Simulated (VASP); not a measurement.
# ZrO2 under pressure and tension, part 3 of 3

Aim: follow ZrO2 from a squeezed to a stretched cell. The starting structure is a measured crystal structure from the Crystallography Open Database. All runs use LDA. The equilibrium cell comes from relaxations that aren't shown. At each volume, shape and positions are relaxed as far as symmetry leaves them free.

VASP 6.6.1.

Results so far: the equilibrium volume 0.0 GPa; 0.96 of the equilibrium volume 9.4 GPa; 1.04 of the equilibrium volume -7.2 GPa; 0.92 of the equilibrium volume 21.5 GPa; 0.98 of the equilibrium volume 4.4 GPa; 1.02 of the equilibrium volume -3.8 GPa; 0.9 of the equilibrium volume 28.7 GPa.

## (9) Relaxation at 1.06 of the equilibrium volume

Level of this step: LDA; plane waves and PAW (Zr_sv, O) (VASP).

The input, INCAR:

```
SYSTEM = ZrO2
PREC = Accurate
ENCUT = 560
EDIFF = 1E-07
NELM = 100
ISMEAR = 0
SIGMA = 0.03
LREAL = .FALSE.
ALGO = Normal
GGA = CA
NBANDS = 30
LASPH = .TRUE.
LORBIT = 11
LWAVE = .FALSE.
LCHARG = .FALSE.
KPAR = 8
IBRION = 2
NSW = 50
ISIF = 4
EDIFFG = -0.003
```

The input, POSCAR:

```
ZrO2
1.0
    3.6307327309      0.0000000000      0.0000000000
    0.0000000000      3.6307327309      0.0000000000
    0.0000000000      0.0000000000      5.2116832344
Zr O
2 4
Direct
    0.0000000000      0.0000000000      0.0000000000
    0.5000000000      0.5000000000      0.5000000000
    0.0000000000      0.5000000000      0.2081513958
    0.0000000000      0.5000000000      0.7081513958
    0.5000000000      0.0000000000      0.2918486042
    0.5000000000      0.0000000000      0.7918486042
```

The input, KPOINTS:

```
Automatic mesh
0
Gamma
6 6 4
0 0 0
```

The projector-augmented-wave data sets are Zr_sv and O (LDA family, release 64).

The run is started by

```sh
> mpirun -np 8 vasp_std
```

Output:

```text
[... set-up lines as in an earlier step ...]
 entering main loop
       N       E                     dE             d eps       ncg     rms          rms(c)
DAV:   1     0.455275320257E+03    0.45528E+03   -0.28727E+04  1800   0.173E+03
DAV:   2    -0.443424012220E+02   -0.49962E+03   -0.48200E+03  2394   0.446E+02
DAV:   3    -0.733973264774E+02   -0.29055E+02   -0.28910E+02  2636   0.105E+02
DAV:   4    -0.748146454533E+02   -0.14173E+01   -0.14158E+01  2672   0.183E+01
[...]
DAV:  12    -0.626566891705E+02    0.17471E-03   -0.73515E-04  2078   0.174E-01    0.169E-02
DAV:  13    -0.626566918738E+02   -0.27033E-05   -0.41000E-05  2410   0.416E-02    0.975E-03
DAV:  14    -0.626566919339E+02   -0.60070E-07   -0.94001E-07  2288   0.571E-03
   1 F= -.62656692E+02 E0= -.62656692E+02  d E =-.626567E+02
[... from here on, the cycles between the ionic steps are left out ...]
   2 F= -.62668673E+02 E0= -.62668673E+02  d E =-.119815E-01
   3 F= -.62691628E+02 E0= -.62691628E+02  d E =-.349357E-01
   4 F= -.62662333E+02 E0= -.62662333E+02  d E =-.564080E-02
   5 F= -.62694959E+02 E0= -.62694959E+02  d E =-.382675E-01
   6 F= -.62696439E+02 E0= -.62696439E+02  d E =-.148000E-02
   7 F= -.62699132E+02 E0= -.62699132E+02  d E =-.417267E-02
[...]
reached required accuracy - stopping structural energy minimisation
```

The job ended after 21 s (8 MPI ranks of Intel Xeon 6975P-C (Granite Rapids), shared host; peak memory 1.6 GiB).

From OUTCAR (step 9):

```text
  Total       -4.3522231     -4.3522231     -4.3594657      0.0000000      0.0000000     -0.0000000
  in kB     -101.4974561   -101.4974561   -101.6663596      0.0000000      0.0000000     -0.0000000
  external PRESSURE =    -101.5537573 kB  Pullay stress =       0.0000000 kB

 POSITION                                       TOTAL-FORCE (eV/Angst)
 -----------------------------------------------------------------------------------
      0.00000      0.00000     -0.00000         0.000000      0.000000      0.000000
      1.80699      1.80699      2.63006         0.000000     -0.000000      0.000000
      3.61398      1.80699      1.02131         0.000000      0.000000      0.000486
      3.61398      1.80699      3.65137         0.000000      0.000000      0.000486
      1.80699      0.00000      1.60875        -0.000000      0.000000     -0.000486
      1.80699      0.00000      4.23881        -0.000000     -0.000000     -0.000486
 -----------------------------------------------------------------------------------
    total drift:                                0.000000      0.000000     -0.000000

  FREE ENERGIE OF THE ION-ELECTRON SYSTEM (eV)
  ---------------------------------------------------
  free  energy   TOTEN  =       -62.6991320742 eV

  energy  without entropy=      -62.6991320742  energy(sigma->0) =      -62.69913207

[... 2 parts as in an earlier step ...]

[... 2 further parts left out ...]
[key lines of the parts left out:]
E-fermi :   6.1280
```

1.06 of the equilibrium volume: 11.450 Å³ an atom and a pressure of -10.16 GPa, and 3.940 eV of gap on the mesh. Further runs on this cell, not shown, give the modes B2u 608.6, Eg (3) 616.2, Eg (1) 121.3 cm⁻¹.

## (10) Comparison

```
                           run  volume (Å³/atom)  pressure (GPa)  gap on the mesh (eV)    B2u  Eg (3)  Eg (1)  core minutes
 0.9 of the equilibrium volume             9.722           28.72                 3.591  768.1   678.7   179.4          3.33
0.92 of the equilibrium volume             9.938           21.51                 3.701  745.1   682.0   173.1           3.2
0.96 of the equilibrium volume             10.37            9.43                 3.875  701.7   668.4   159.5          2.16
0.98 of the equilibrium volume            10.586            4.42                 3.903  681.7   659.0   152.3          2.19
        the equilibrium volume            10.802           -0.01                 3.934  662.1   648.7   144.8          0.64
1.02 of the equilibrium volume            11.018           -3.83                 3.954  643.3   638.4   137.3           2.8
1.04 of the equilibrium volume            11.234           -7.24                 3.949  625.5   627.2   129.3          3.07
1.06 of the equilibrium volume             11.45          -10.16                  3.94  608.6   616.2   121.3           2.8
```

Modes are in cm⁻¹ and matched by symmetry and order, imaginary ones as negative numbers. A number in brackets counts the listed modes of one symmetry from the lowest. The symmetry labels come from an automatic analysis and can be wrong where levels nearly coincide. Core minutes are wall time times ranks of the run shown, on a shared host.

## (11) Outcome

```yaml
pressure_at_0p9_of_the_equilibrium_volume: 28.72 GPa
pressure_at_0p92_of_the_equilibrium_volume: 21.51 GPa
pressure_at_0p96_of_the_equilibrium_volume: 9.43 GPa
pressure_at_0p98_of_the_equilibrium_volume: 4.42 GPa
pressure_at_the_equilibrium_volume: -0.01 GPa
pressure_at_1p02_of_the_equilibrium_volume: -3.83 GPa
pressure_at_1p04_of_the_equilibrium_volume: -7.24 GPa
pressure_at_1p06_of_the_equilibrium_volume: -10.16 GPa
```

Between 0.9 of the equilibrium volume and 1.06 of the equilibrium volume the pressure on ZrO2 goes from 28.7 to -10.2 GPa. The gap on the mesh doesn't change in one direction: 3.59, 3.70, 3.87, 3.90, 3.93, 3.95, 3.95, 3.94 eV. Semilocal functionals give gaps that are too small, spin-orbit coupling is left out, and the mesh may miss the true band edges, by more at some strains than at others. Where bands change their order, the gap's trend can turn. The B2u mode goes from 768 to 609 cm⁻¹, a mean mode Grüneisen parameter of 1.4. The Eg (3) mode goes from 679 to 616 cm⁻¹, but not steadily: 679, 682, 668, 659, 649, 638, 627, 616 cm⁻¹. The Eg (1) mode goes from 179 to 121 cm⁻¹, a mean mode Grüneisen parameter of 2.4. The frequencies are harmonic, and the splitting of polar modes by their long-range field is left out. Further runs on this material are not shown.

[Lines on the potential files, build, host, timing and source positions are cut from VASP's logs without a mark.]

[Logs are printed without paths, hosts, clocks, repeated set-up lines and the standing remarks that a program may print on its own settings, such as how far it seeks lower states.]

[Hosts, paths, dates, database ids (printed as entryN), source tags and the programs' standing remarks are cut or masked in the printed files.]
